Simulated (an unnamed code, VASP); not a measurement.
# TaSe2 in two plane-wave programs, part 2 of 2

One calculation is typed for both programs; each brings its own data sets and cutoff. How far apart do they land?

VASP 6.6.1 and the unnamed code.

So far: Starting point; the unnamed code: band structure, LDA.

**3. VASP: band structure, LDA**

Level of this step: LDA; plane waves and PAW (Se, Ta) (VASP).

The same cell, functional (in two slightly different forms), mesh and smearing now go to VASP, with its own data sets and cutoff.

Lines of VASP's logs that name or quote its potential files are left out.

Contents of INCAR:

```
SYSTEM = TaSe2
PREC = Normal
ENCUT = 300
EDIFF = 1E-06
NELM = 120
ISMEAR = 0
SIGMA = 0.05
LREAL = .FALSE.
ALGO = Fast
GGA = CA
NBANDS = 33
LORBIT = 11
LWAVE = .FALSE.
LCHARG = .TRUE.
IDIPOL = 3
LDIPOL = .TRUE.
DIPOL = 0.5 0.5 0.5
LVHAR = .TRUE.
LVACPOTAV = .TRUE.
LELF = .TRUE.
NEDOS = 1500
```

Contents of POSCAR:

```
TaSe2
1.0
    3.5098476790      0.0000000000      0.0000000000
   -1.7549238390      3.0396172530      0.0000000000
    0.0000000000      0.0000000000     24.8546169610
Se Ta
4 2
Direct
    0.3333333330      0.6666666670      0.6851169544
    0.6666666670      0.3333333330      0.5559015502
    0.3333333330      0.6666666670      0.4440984498
    0.6666666670      0.3333333330      0.3148830456
    0.0000000000      0.0000000000      0.6204085400
    0.0000000000      0.0000000000      0.3795914600
```

Contents of KPOINTS:

```
Automatic mesh
0
Gamma
9 9 1
0 0 0
```

Contents of KPOINTS_OPT:

```
Line mode
14
Line-mode
Reciprocal
  0.00000000   0.00000000   0.00000000 GAMMA
  0.50000000   0.00000000   0.00000000 M

  0.50000000   0.00000000   0.00000000 M
  0.33333333   0.33333333   0.00000000 K

  0.33333333   0.33333333   0.00000000 K
  0.00000000   0.00000000   0.00000000 GAMMA
```

PAW data sets: Se and Ta (LDA family, release 64).

Command:

```console
$ mpirun -np 2 vasp_std
```

Numbers of over 12 decimals in the logs are rounded to 6 here.

Log:

```text
[banner, memory and clock lines left out]
running    2 mpi-ranks, on    1 nodes
 distrk:  each k-point on    2 cores,    1 groups
 distr:  one band on    1 cores,    2 groups

 POSCAR found type information on POSCAR SeTa
 POSCAR found :  2 types and       6 ions
 LDA part: xc-table for (Slater(with rela. corr.)+CA(PZ))
 , standard interpolation
|                                                                             |
|           W    W    AA    RRRRR   N    N  II  N    N   GGGG   !!!           |
|           W    W   A  A   R    R  NN   N  II  NN   N  G    G  !!!           |
|           W    W  A    A  R    R  N N  N  II  N N  N  G       !!!           |
|           W WW W  AAAAAA  RRRRR   N  N N  II  N  N N  G  GGG   !            |
|           WW  WW  A    A  R   R   N   NN  II  N   NN  G    G                |
|           W    W  A    A  R    R  N    N  II  N    N   GGGG   !!!           |
|                                                                             |
|     The number of bands has been changed from the values supplied in        |
|     The orbitals not found in the WAVECAR file will be initialized with     |
|     random numbers, which is usually adequate. For correlated               |
|     calculations, however, you should redo the groundstate calculation.     |
|     I found NBANDS = 33. Now, NBANDS = 34.                                  |
|                                                                             |

 POSCAR, INCAR and KPOINTS ok, starting setup
 FFT: planning ... GRIDC
 FFT: planning ... GRID_SOFT
 FFT: planning ... GRID
 WAVECAR not read
 entering main loop
       N       E                     dE             d eps       ncg     rms          rms(c)
DAV:   1     0.141567054056E+03    0.14157E+03   -0.89614E+03   816   0.507E+02
DAV:   2    -0.327898436625E+02   -0.17436E+03   -0.16337E+03  1138   0.134E+02
DAV:   3    -0.491952341499E+02   -0.16405E+02   -0.16092E+02  1072   0.435E+01
DAV:   4    -0.495606125868E+02   -0.36538E+00   -0.36480E+00  1054   0.732E+00
DAV:   5    -0.495675256632E+02   -0.69131E-02   -0.69122E-02  1036   0.948E-01    0.224E+01
RMM:   6    -0.473702975819E+02    0.21972E+01   -0.36360E+00   876   0.525E+00    0.104E+01
RMM:   7    -0.470255572967E+02    0.34474E+00   -0.88799E-01   884   0.278E+00    0.328E+00
RMM:   8    -0.469856651793E+02    0.39892E-01   -0.24485E-01   984   0.159E+00    0.561E-01
RMM:   9    -0.469788502053E+02    0.68150E-02   -0.27839E-02   964   0.627E-01    0.242E-01
RMM:  10    -0.469783989451E+02    0.45126E-03   -0.54465E-03  1072   0.258E-01    0.116E-01
RMM:  11    -0.469787314252E+02   -0.33248E-03   -0.15948E-03  1058   0.131E-01    0.910E-02
RMM:  12    -0.469787744465E+02   -0.43021E-04   -0.29264E-04  1008   0.584E-02    0.153E-02
RMM:  13    -0.469789447321E+02   -0.17029E-03   -0.10819E-04  1106   0.313E-02    0.232E-02
RMM:  14    -0.469791062387E+02   -0.16151E-03   -0.42839E-05  1033   0.180E-02    0.953E-03
RMM:  15    -0.469792038148E+02   -0.97576E-04   -0.33558E-05  1063   0.150E-02    0.110E-02
RMM:  16    -0.469792402681E+02   -0.36453E-04   -0.10748E-05  1044   0.796E-03    0.468E-03
RMM:  17    -0.469792775352E+02   -0.37267E-04   -0.59619E-06   972   0.579E-03    0.430E-03
RMM:  18    -0.469792999418E+02   -0.22407E-04   -0.15012E-06   839   0.303E-03    0.281E-03
RMM:  19    -0.469793166917E+02   -0.16750E-04   -0.59750E-07   815   0.190E-03    0.255E-03
RMM:  20    -0.469793274896E+02   -0.10798E-04   -0.52870E-07   848   0.185E-03    0.394E-04
RMM:  21    -0.469793288583E+02   -0.13687E-05   -0.82822E-08   594   0.849E-04    0.400E-04
RMM:  22    -0.469793293257E+02   -0.46734E-06   -0.25720E-08   531   0.695E-04
|                                                                             |
|           W    W    AA    RRRRR   N    N  II  N    N   GGGG   !!!           |
|           W    W   A  A   R    R  NN   N  II  NN   N  G    G  !!!           |
|           W    W  A    A  R    R  N N  N  II  N N  N  G       !!!           |
|           W WW W  AAAAAA  RRRRR   N  N N  II  N  N N  G  GGG   !            |
|           WW  WW  A    A  R   R   N   NN  II  N   NN  G    G                |
|           W    W  A    A  R    R  N    N  II  N    N   GGGG   !!!           |
|                                                                             |
|     Did not find any points to average over, which means that no vacuum     |
|     field-free region was found. Please increase the size of  your cell     |
|     in the dimension of the dipole correction to obtain accurate            |
|     workfunction values.                                                    |
|                                                                             |

   1 F= -.46979329E+02 E0= -.46975520E+02  d E =-.761909E-02
 Start KPOINTS_OPT (optional k-point list driver)
k-point batch [1-12\42]
       N       E                     dE             ncg
DAV:   1    -0.562233656075E+02   -0.37543E+04      816
DAV:   2    -0.210093295159E+04   -0.20447E+04     1116
DAV:   3    -0.230379797323E+04   -0.20287E+03     1032
DAV:   4    -0.230849001485E+04   -0.46920E+01     1012
DAV:   5    -0.230860868983E+04   -0.11867E+00     1092
DAV:   6    -0.230861271998E+04   -0.40302E-02     1032
DAV:   7    -0.230861299340E+04   -0.27342E-03     1212
DAV:   8    -0.230861299603E+04   -0.26382E-05      890
DAV:   9    -0.230861299613E+04   -0.99668E-07      650
[...]
k-point batch [37-42\42]
       N       E                     dE             ncg
DAV:   1     0.403866582414E+04   -0.60792E+03      408
DAV:   2     0.301761462004E+04   -0.10211E+04      536
DAV:   3     0.291201391336E+04   -0.10560E+03      480
DAV:   4     0.290938534923E+04   -0.26286E+01      504
DAV:   5     0.290931096950E+04   -0.74380E-01      514
DAV:   6     0.290930742525E+04   -0.35443E-02      536
DAV:   7     0.290930721452E+04   -0.21073E-03      626
DAV:   8     0.290930721410E+04   -0.42574E-06      432
```

OUTCAR, selected parts (step 3):

```text
ion  position               nearest neighbor table
   1  0.333  0.667  0.685-   5 2.59   5 2.59   5 2.59
   2  0.667  0.333  0.556-   5 2.58   5 2.58   5 2.58
   3  0.333  0.667  0.444-   6 2.58   6 2.58   6 2.58
   4  0.667  0.333  0.315-   6 2.59   6 2.59   6 2.59
   5  0.000  0.000  0.620-   2 2.58   2 2.58   2 2.58   1 2.59   1 2.59   1 2.59
   6  0.000  0.000  0.380-   3 2.58   3 2.58   3 2.58   4 2.59   4 2.59   4 2.59

  LATTYP: Found a hexagonal cell.
 ALAT       =     3.5098476790
 C/A-ratio  =     7.0813947596

 Subroutine GETGRP returns: Found 12 space group operations
 (whereof 12 operations were pure point group operations)

The static configuration has the point symmetry D_3d.

 Found     12 irreducible k-points:

   k-points           NKPTS =     12   k-points in BZ     NKDIM =     12   number of bands    NBANDS=     34

   dimension x,y,z NGX =    16 NGY =   16 NGZ =  108
   dimension x,y,z NGXF=    32 NGYF=   32 NGZF=  216

   ENCUT  =  300.0 eV  22.05 Ry    4.70 a.u.   4.96  4.96 35.10*2*pi/ulx,y,z

   NELECT =      34.0000    total number of electrons

 k-points in reciprocal lattice and weights: Automatic mesh
   0.00000000  0.00000000  0.00000000       0.012
   0.11111111 -0.00000000  0.00000000       0.074
   0.22222222 -0.00000000  0.00000000       0.074
   0.33333333 -0.00000000  0.00000000       0.074
   0.44444444 -0.00000000  0.00000000       0.074
   0.11111111  0.11111111  0.00000000       0.074
   0.22222222  0.11111111  0.00000000       0.148
   0.33333333  0.11111111  0.00000000       0.148
   0.44444444  0.11111111  0.00000000       0.074
   0.22222222  0.22222222  0.00000000       0.074
   0.33333333  0.22222222  0.00000000       0.148
   0.33333333  0.33333333  0.00000000       0.025

 dipolmoment           0.000000      0.000000      0.000000 electrons x Angstroem

 average (electrostatic) potential at core
       1 -64.6779       2 -64.8017       3 -64.8017       4 -64.6779       5 -43.0762
       6 -43.0762

 E-fermi :  -0.1667

 k-point     1 :       0.0000    0.0000    0.0000
  band No.  band energies     occupation
    ...
     12      -1.6550      2.00000
     13      -0.4375      2.00000
     14      -0.4375      2.00000
     15      -0.2894      1.99948
     16      -0.2894      1.99948
     17      -0.1153      0.14584
     18      -0.1153      0.14583
     19      -0.0995      0.05723
     20      -0.0995      0.05723
     21      -0.0129      0.00001
    ...

 k-point     2 :       0.1111   -0.0000    0.0000
  band No.  band energies     occupation
    ...
     13      -1.7293      2.00000
     14      -1.4314      2.00000
     15      -1.1949      2.00000
     16      -1.0630      2.00000
     17      -0.1697      1.06613
     18      -0.0397      0.00033
     19       0.5945      0.00000
     20       0.6352      0.00000
     21       0.6870      0.00000
     22       1.1752      0.00000
    ...

 k-point     3 :       0.2222   -0.0000    0.0000
  band No.  band energies     occupation
    ...
     14      -1.7932      2.00000
     15      -1.6374      2.00000
     16      -1.5611      2.00000
     17      -0.5853      2.00000
     18      -0.4396      2.00000
     19       1.0288      0.00000
     20       1.2006      0.00000
     21       1.3087      0.00000
     22       1.5748      0.00000
     23       2.8090      0.00000
    ...

  Total       -4.0034872     -4.0034872     -0.2603328     -0.0000000      0.0000000      0.0000000
  in kB      -24.1899398    -24.1899398     -1.5729873     -0.0000000      0.0000000      0.0000000
  external PRESSURE =     -16.6509556 kB  Pullay stress =       0.0000000 kB

  energy-cutoff  :      300.00
  volume of cell :      265.16
      direct lattice vectors                 reciprocal lattice vectors
     3.509847679  0.000000000  0.000000000     0.284912649  0.164494395  0.000000000
    -1.754923839  3.039617253  0.000000000     0.000000000  0.328988789  0.000000000
     0.000000000  0.000000000 24.854616961     0.000000000  0.000000000  0.040233973

 POSITION                                       TOTAL-FORCE (eV/Angst)
 -----------------------------------------------------------------------------------
     -0.00000      2.02641     17.02832         0.000000      0.000000     -0.019517
      1.75492      1.01321     13.81672        -0.000000     -0.000000      0.017497
     -0.00000      2.02641     11.03790        -0.000000      0.000000     -0.017497
      1.75492      1.01321      7.82630        -0.000000      0.000000      0.019517
      0.00000      0.00000     15.42002         0.000000      0.000000     -0.007899
      0.00000      0.00000      9.43460         0.000000      0.000000      0.007899
 -----------------------------------------------------------------------------------
    total drift:                                0.000000      0.000000     -0.000000

  FREE ENERGIE OF THE ION-ELECTRON SYSTEM (eV)
  ---------------------------------------------------
  free  energy   TOTEN  =       -46.9793293257 eV

  energy  without entropy=      -46.9717102380  energy(sigma->0) =      -46.97551978

 vacuum level on the upper side and lower side of the slab         4.872         4.872

 total charge
# of ion       s       p       d       tot
------------------------------------------
    1        1.474   2.368   0.053   3.896
    2        1.475   2.363   0.058   3.895
    3        1.475   2.363   0.058   3.895
    4        1.474   2.368   0.053   3.896
    5        0.561   0.732   3.270   4.563
    6        0.561   0.732   3.270   4.563
--------------------------------------------------
tot          7.020  10.926   6.763  24.708

[... 3 further parts left out ...]
```

The DOS at the Fermi level is high for the number of transition-metal atoms. It is one value on this mesh and may be a narrow spike; if it stands, a magnetic instability is possible, which a run without spin can't show.

**4. Comparison**

Known differences besides the PAW data sets themselves: the two LDA forms differ slightly; the data sets hold 90 valence electrons in the unnamed code (default PAW (the set named soft_2) files) and 34 in VASP; the cutoff is 420 eV in the unnamed code and 300 eV in VASP (PREC = Normal); the unnamed code makes its cores anew for this functional, VASP keeps those of its LDA data sets. Total energies have different zeros and are not compared.

Both answers:

| quantity | unnamed code | VASP | difference |
| --- | --- | --- | --- |
| work function, lower of the two faces (eV) | 5.02 | 5.04 | -0.02 |
| work function, higher of the two faces (eV) | 5.02 | 5.04 | -0.02 |

At this near-relaxed geometry the largest component of a force difference is 22 meV/Å. Levels from 3 eV below to 2 eV above the Fermi level differ by 12 meV r.m.s. and 26 meV at most; each VASP level is matched to the nearest of the unnamed code, which flatters the figure a little.

**5. Results**

| Property | Result |
| --- | --- |
| r.m.s. difference of levels near the Fermi level (band structure, LDA) | 12 meV |
| r.m.s. force difference (band structure, LDA) | 10 meV/Å |

The r.m.s. force difference is 10 meV/Å (band structure, LDA), within the 12 meV/Å picked in this series as the mark of a large difference. How closely two codes agree says nothing of how well the functional describes the real material.

[Lines on the potential files, build, host, timing and source positions are cut from VASP's logs without a mark.]

[Logs are printed without paths, hosts, clocks, repeated set-up lines and the standing remarks that a program may print on its own settings, such as how far it seeks lower states.]

[Hosts, paths, dates, database ids (printed as entryN), source tags and the programs' standing remarks are cut or masked in the printed files.]
